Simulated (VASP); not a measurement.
# Driving VASP from ASE on GaCuSe2

Do ASE scripts that read GaCuSe2 from different structure formats give one answer, and do several routes find one equilibrium volume? All runs use PBEsol. Left out of this account: 1 further run (self-consistent run: a reference on another mesh). The start is a cell from a database of measured crystal structures.

Main program and level: VASP 6.6.1; PBEsol, no spin polarisation; plane waves and PAW (Ga_d, Cu, Se).

### Step 1. The starting structure

Symmetry: I-42d, No. 122, tetragonal system. The conventional cell has a = 5.619 Å, b = 5.619 Å, c = 11.026 Å, α = 90.00°, β = 90.00°, γ = 90.00°. Ga has 4 Se at 2.42 Å nearest. Nearest to Cu lie 4 Se at 2.42 Å. Nearest to Se lie 2 Ga at 2.42 Å and 2 Cu at 2.42 Å. Farther neighbours and most contacts between anions are not listed.

Coordinates:

```cif
data_structure
_symmetry_space_group_name_H-M 'I-42d'
_symmetry_Int_Tables_number 122
_cell_length_a 5.6191
_cell_length_b 5.6191
_cell_length_c 11.0260
_cell_angle_alpha 90.000
_cell_angle_beta 90.000
_cell_angle_gamma 90.000
_cell_volume 348.14
loop_
_atom_site_label
_atom_site_type_symbol
_atom_site_symmetry_multiplicity
_atom_site_Wyckoff_symbol
_atom_site_fract_x
_atom_site_fract_y
_atom_site_fract_z
_atom_site_occupancy
Ga1 Ga 4 b 0.50000 0.50000 0.00000 1
Cu1 Cu 4 a 0.00000 0.00000 0.00000 1
Se1 Se 8 d 0.25062 0.25000 0.12500 1
```

### Step 2. A single point (PBEsol, through ASE)

A single point through ASE, with the structure read from a POSCAR.

run.py reads:

```python
import numpy as np
from ase.calculators.vasp import Vasp
from ase.io import read
from ase.dft.bandgap import bandgap

atoms = read('structure.vasp')

calc = Vasp(
    xc='pbesol',
    pp='PBE',
    prec='Accurate',
    encut=400,
    ediff=1e-06,
    nelm=100,
    ismear=-1,
    sigma=0.05,
    lreal=False,
    algo='Normal',
    nbands=44,
    lasph=True,
    lorbit=11,
    lwave=False,
    lcharg=False,
    kpar=8,
    isif=2,
    pp_version='64',
    setups={'Ga': '_d', 'Cu': '', 'Se': ''},
    kpts=(8, 8, 8),
    gamma=True,
    txt='vasp.out',
)
atoms.calc = calc

print("energy (eV):", round(atoms.get_potential_energy(), 6))
print("Fermi level (eV):", round(calc.get_fermi_level(), 4))
print("forces (eV/A):")
print(np.round(atoms.get_forces(), 4))
print("stress (GPa, Voigt, tension positive):", np.round(atoms.get_stress() * 160.21766, 3))
gap, p1, p2 = bandgap(calc, direct=False)
print("gap on the mesh (eV):", round(gap, 4))
```

structure.vasp reads:

```
GaCuSe2
1.0
   -2.8095500000      2.8095500000      5.5130000000
    2.8095500000     -2.8095500000      5.5130000000
    2.8095500000      2.8095500000     -5.5130000000
Ga Cu Se
2 2 4
Direct
    0.5000000000      0.5000000000      0.0000000000
    0.2500000000      0.7500000000      0.5000000000
    0.0000000000      0.0000000000      0.0000000000
    0.7500000000      0.2500000000      0.5000000000
    0.3750000000      0.3756200000      0.5006200000
    0.6243800000      0.1250000000      0.9993800000
    0.8750000000      0.8743800000      0.4993800000
    0.1256200000      0.6250000000      0.0006200000
```

Potentials, in the order of the species: Ga_d, Cu and Se (PBE family, release 64).

Launch:

```console
> export ASE_VASP_COMMAND="mpirun -np 8 vasp_std"
> python run.py
```

The program printed:

```text
energy (eV): -34.361409
Fermi level (eV): 4.0153
forces (eV/A):
[[-0.      0.      0.    ]
 [-0.     -0.      0.    ]
 [-0.      0.      0.    ]
 [-0.     -0.     -0.    ]
 [-0.4134  0.      0.    ]
 [-0.      0.4134  0.    ]
 [ 0.4134 -0.      0.    ]
 [-0.     -0.4134  0.    ]]
stress (GPa, Voigt, tension positive): [ 0.817  0.817  0.584  0.    -0.    -0.   ]
gap on the mesh (eV): 0.1812
```

Run time: 84 s. Hardware: 8 MPI ranks of Intel Xeon Platinum 8488C (Sapphire Rapids), shared host; peak memory 4 GiB; 10 min of CPU time.

The logs omit lines about the potential files and the build; timing stands in the text.

The INCAR that ASE wrote:

```
ENCUT = 400.000000
SIGMA = 0.050000
EDIFF = 1.00e-06
ALGO = Normal
GGA = PS
PREC = Accurate
ISIF = 2
ISMEAR = -1
KPAR = 8
LORBIT = 11
NBANDS = 44
NELM = 100
LASPH = .TRUE.
LCHARG = .FALSE.
LWAVE = .FALSE.
LREAL = .FALSE.
```

The KPOINTS that ASE wrote:

```
KPOINTS created by Atomic Simulation Environment
0
Gamma
8 8 8
0 0 0
```

vasp.out:

```text
[banner, memory and clock lines left out]
running    8 mpi-ranks, on    1 nodes
 distrk:  each k-point on    1 cores,    8 groups
 distr:  one band on    1 cores,    1 groups

 POSCAR found type information on POSCAR GaCuSe
 POSCAR found :  3 types and       8 ions
|                                                                             |
|           W    W    AA    RRRRR   N    N  II  N    N   GGGG   !!!           |
|           W    W   A  A   R    R  NN   N  II  NN   N  G    G  !!!           |
|           W    W  A    A  R    R  N N  N  II  N N  N  G       !!!           |
|           W WW W  AAAAAA  RRRRR   N  N N  II  N  N N  G  GGG   !            |
|           WW  WW  A    A  R   R   N   NN  II  N   NN  G    G                |
|           W    W  A    A  R    R  N    N  II  N    N   GGGG   !!!           |
|                                                                             |
|     For optimal performance we recommend to set                             |
|       NCORE = 2 up to number-of-cores-per-socket                            |
|     NCORE specifies how many cores store one orbital (NPAR=cpu/NCORE).      |
|     This setting can greatly improve the performance of VASP for DFT.       |
|     The default, NCORE=1 might be grossly inefficient on modern             |
|     multi-core architectures or massively parallel machines. Do your        |
|     Unfortunately you need to use the default for GW and RPA                |
|     calculations (for HF NCORE is supported but not extensively tested      |
|     yet).                                                                   |
|                                                                             |

|                                                                             |
|               ----> ADVICE to this user running VASP <----                  |
|                                                                             |
|     You enforced a specific xc type in the INCAR file but a different       |
|     [... a line on the potential file left out ...]
|     I HOPE YOU KNOW WHAT YOU ARE DOING!                                     |
|                                                                             |

 LDA part: xc-table for (Slater+PW92), standard interpolation
 POSCAR, INCAR and KPOINTS ok, starting setup
 FFT: planning ... GRIDC
 FFT: planning ... GRID_SOFT
 FFT: planning ... GRID
 WAVECAR not read
 entering main loop
       N       E                     dE             d eps       ncg     rms          rms(c)
DAV:   1     0.649463314734E+03    0.64946E+03   -0.26942E+04  5248   0.183E+03
DAV:   2     0.781119281924E+02   -0.57135E+03   -0.55410E+03  5328   0.495E+02
DAV:   3    -0.280106043596E+02   -0.10612E+03   -0.10262E+03  6452   0.191E+02
DAV:   4    -0.359626094093E+02   -0.79520E+01   -0.78520E+01  7260   0.516E+01
DAV:   5    -0.362147051614E+02   -0.25210E+00   -0.25131E+00  7236   0.101E+01    0.127E+01
DAV:   6    -0.365330539063E+02   -0.31835E+00   -0.39405E+01  7292   0.948E+01    0.968E+00
DAV:   7    -0.342817404175E+02    0.22513E+01   -0.89126E+00  6680   0.699E+01    0.376E+00
DAV:   8    -0.344842523162E+02   -0.20251E+00   -0.43422E+00  7968   0.251E+01    0.312E+00
DAV:   9    -0.343588259872E+02    0.12543E+00   -0.10585E+00  7476   0.168E+01    0.446E-01
DAV:  10    -0.343615530613E+02   -0.27271E-02   -0.58510E-02  7584   0.372E+00    0.260E-01
DAV:  11    -0.343616426743E+02   -0.89613E-04   -0.13256E-02  7644   0.183E+00    0.106E-01
DAV:  12    -0.343615961907E+02    0.46484E-04   -0.16801E-03  7772   0.647E-01    0.102E-02
DAV:  13    -0.343616138488E+02   -0.17658E-04   -0.11925E-04  7452   0.105E-01    0.171E-02
DAV:  14    -0.343616124389E+02    0.14099E-05   -0.64731E-05  6640   0.151E-01    0.805E-03
DAV:  15    -0.343616113938E+02    0.10452E-05   -0.10072E-05  5744   0.576E-02    0.156E-03
DAV:  16    -0.343616115139E+02   -0.12008E-06   -0.98569E-07  3488   0.737E-03
   1 F= -.34361612E+02 E0= -.34361409E+02  d E =-.404195E-03
```

OUTCAR, selected parts (step 2):

```text
ion  position               nearest neighbor table
   1  0.500  0.500  0.000-   7 2.42   8 2.42   5 2.42   6 2.42
   2  0.250  0.750  0.500-   5 2.42   6 2.42   8 2.42   7 2.42
   3  0.000  0.000  0.000-   6 2.42   8 2.42   7 2.42   5 2.42
   4  0.750  0.250  0.500-   5 2.42   7 2.42   6 2.42   8 2.42
   5  0.375  0.376  0.501-   2 2.42   1 2.42   4 2.42   3 2.42
   6  0.624  0.125  0.999-   2 2.42   1 2.42   4 2.42   3 2.42
   7  0.875  0.874  0.499-   1 2.42   2 2.42   3 2.42   4 2.42
   8  0.126  0.625  0.001-   1 2.42   2 2.42   3 2.42   4 2.42

  LATTYP: Found a body centered tetragonal cell.
 ALAT       =     5.6191000000
 C/A-ratio  =     1.9622359453

 Subroutine GETGRP returns: Found  8 space group operations
 (whereof  4 operations were pure point group operations)

The static configuration has the point symmetry S_4 .
 The point group associated with its full space group is D_2d.

 Found     59 irreducible k-points:

   k-points           NKPTS =     59   k-points in BZ     NKDIM =     59   number of bands    NBANDS=     44

   dimension x,y,z NGX =    48 NGY =   48 NGZ =   48
   dimension x,y,z NGXF=    96 NGYF=   96 NGZF=   96

   ENCUT  =  400.0 eV  29.40 Ry    5.42 a.u.  11.08 11.08 11.08*2*pi/ulx,y,z

   NELECT =      72.0000    total number of electrons

 k-points in reciprocal lattice and weights: KPOINTS created by Atomic Simulation Env
   0.00000000  0.00000000  0.00000000       0.002
   0.12500000  0.00000000  0.00000000       0.016
   0.25000000  0.00000000  0.00000000       0.016
   0.37500000 -0.00000000  0.00000000       0.016
   0.50000000  0.00000000  0.00000000       0.008
   0.12500000  0.12500000  0.00000000       0.016
   0.25000000  0.12500000  0.00000000       0.031
   0.37500000  0.12500000  0.00000000       0.031
   0.50000000  0.12500000  0.00000000       0.031
[...]
-0.37500000 -0.37500000  0.37500000       0.004
   0.50000000  0.50000000  0.50000000       0.002

 average (electrostatic) potential at core
       1 -66.7613       2 -66.7613       3 -66.3163       4 -66.3163       5 -54.6428
       6 -54.6428       7 -54.6428       8 -54.6428

 E-fermi :   4.0153

 k-point     1 :       0.0000    0.0000    0.0000
  band No.  band energies     occupation
    ...
     33       2.3171      2.00000
     34       3.7583      1.98834
     35       3.7583      1.98834
     36       3.8855      1.86118
     37       4.0667      0.52644
     38       5.7015      0.00000
     39       6.1211      0.00000
     40       7.8451      0.00000
     41       7.8451      0.00000
     42       8.1979      0.00000
    ...

 k-point     2 :       0.1250    0.0000    0.0000
  band No.  band energies     occupation
    ...
     32       2.3113      2.00000
     33       2.3533      2.00000
     34       3.1666      2.00000
     35       3.6134      1.99935
     36       3.7995      1.97365
     37       4.7807      0.00000
     38       5.9498      0.00000
     39       6.2922      0.00000
     40       7.5259      0.00000
     41       7.6830      0.00000
    ...

 k-point     3 :       0.2500    0.0000    0.0000
  band No.  band energies     occupation
    ...
     32       2.3620      2.00000
     33       2.4240      2.00000
     34       2.7977      2.00000
     35       3.2629      2.00000
     36       3.6389      1.99893
     37       5.4765      0.00000
     38       6.4183      0.00000
     39       6.6508      0.00000
     40       7.1670      0.00000
     41       7.3855      0.00000
    ...

  Total       -0.8880259     -0.8880259     -0.6349852      0.0000000      0.0000000      0.0000000
  in kB       -8.1736248     -8.1736248     -5.8445711      0.0000000      0.0000000      0.0000000
  external PRESSURE =      -7.3972736 kB  Pullay stress =       0.0000000 kB

  energy-cutoff  :      400.00
  volume of cell :      174.07
      direct lattice vectors                 reciprocal lattice vectors
    -2.809550000  2.809550000  5.513000000     0.000000000  0.177964443  0.090694722
     2.809550000 -2.809550000  5.513000000     0.177964443  0.000000000  0.090694722
     2.809550000  2.809550000 -5.513000000     0.177964443  0.177964443  0.000000000

 POSITION                                       TOTAL-FORCE (eV/Angst)
 -----------------------------------------------------------------------------------
      0.00000      0.00000      5.51300        -0.000000      0.000000      0.000000
      2.80955     -0.00000      2.75650        -0.000000     -0.000000      0.000000
      0.00000      0.00000      0.00000        -0.000000      0.000000      0.000000
     -0.00000      2.80955      2.75650        -0.000000     -0.000000     -0.000000
      1.40826      1.40478      1.37825        -0.413425      0.000000      0.000000
      1.40477      4.21084     -1.37825        -0.000000      0.413425      0.000000
      1.40129      1.40477      6.89125         0.413425     -0.000000      0.000000
      1.40478     -1.40129      4.13475        -0.000000     -0.413425      0.000000
 -----------------------------------------------------------------------------------
    total drift:                               -0.000006     -0.000006     -0.000008

  FREE ENERGIE OF THE ION-ELECTRON SYSTEM (eV)
  ---------------------------------------------------
  free  energy   TOTEN  =       -34.3616115139 eV

  energy  without entropy=      -34.3612073189  energy(sigma->0) =      -34.36140942

 total charge
# of ion       s       p       d       tot
------------------------------------------
    1        0.875   0.744  10.027  11.646
    2        0.875   0.744  10.027  11.646
    3        0.369   0.337   9.269   9.976
    4        0.369   0.337   9.269   9.976
    5        1.446   2.378   0.050   3.874
    6        1.446   2.378   0.050   3.874
    7        1.446   2.378   0.050   3.874
    8        1.446   2.378   0.050   3.874
--------------------------------------------------
tot          8.271  11.677  38.791  58.739

[... 3 further parts left out ...]
```

This run has no spin polarisation, although Cu can carry a moment. The gap is read on the k-mesh alone, so it is an upper bound where the band edges lie off the mesh. The PAW data sets were made with PBE, which is usual practice but a small mismatch for other functionals.

This step gave:

| Item | Value |
| --- | --- |
| SCF cycles | 16 |
| electrons | 72 |
| bands | 44 |
| irreducible k-points | 59 |
| symmetry operations | 8 |
| free energy (TOTEN) | -34.36 eV |
| energy at zero smearing | -34.36 eV |
| Fermi energy | 4.015 eV |
| pressure | -0.7397 GPa |
| metallic | no |
| valence top at k | 0, 0, 0 |
| conduction bottom at k | 0, 0, 0 |
| least direct gap at k | 0, 0, 0 |
| gap on the k-mesh | 0.1812 eV |
| least direct gap on the k-mesh | 0.1812 eV |

Force by atom:

```csv
atom,x (eV/Å),y (eV/Å),z (eV/Å),size
Ga1,0.000,0.000,0.000,0.000
Ga2,0.000,0.000,0.000,0.000
Cu3,0.000,0.000,0.000,0.000
Cu4,0.000,0.000,0.000,0.000
Se5,-0.413,0.000,0.000,0.413
Se6,0.000,0.413,0.000,0.413
Se7,0.413,0.000,0.000,0.413
Se8,0.000,-0.413,0.000,0.413
```

The pressure is -0.74 GPa and the largest force 0.413 eV/Å, so the cell is not at a minimum at these settings.

(Part 1 of 4 ends here.)

[Lines on the potential files, build, host, timing and source positions are cut from VASP's logs without a mark.]

[Logs are printed without paths, hosts, clocks, repeated set-up lines and the standing remarks that a program may print on its own settings, such as how far it seeks lower states.]

[Hosts, paths, dates, database ids (printed as entryN), source tags and the programs' standing remarks are cut or masked in the printed files.]

[A measured line is paired with the nearest computed mode of its activity, which favours agreement.]

[In band tables of VASP the shares of atoms and orbitals are scaled to a sum of 1 inside the atoms' spheres.]
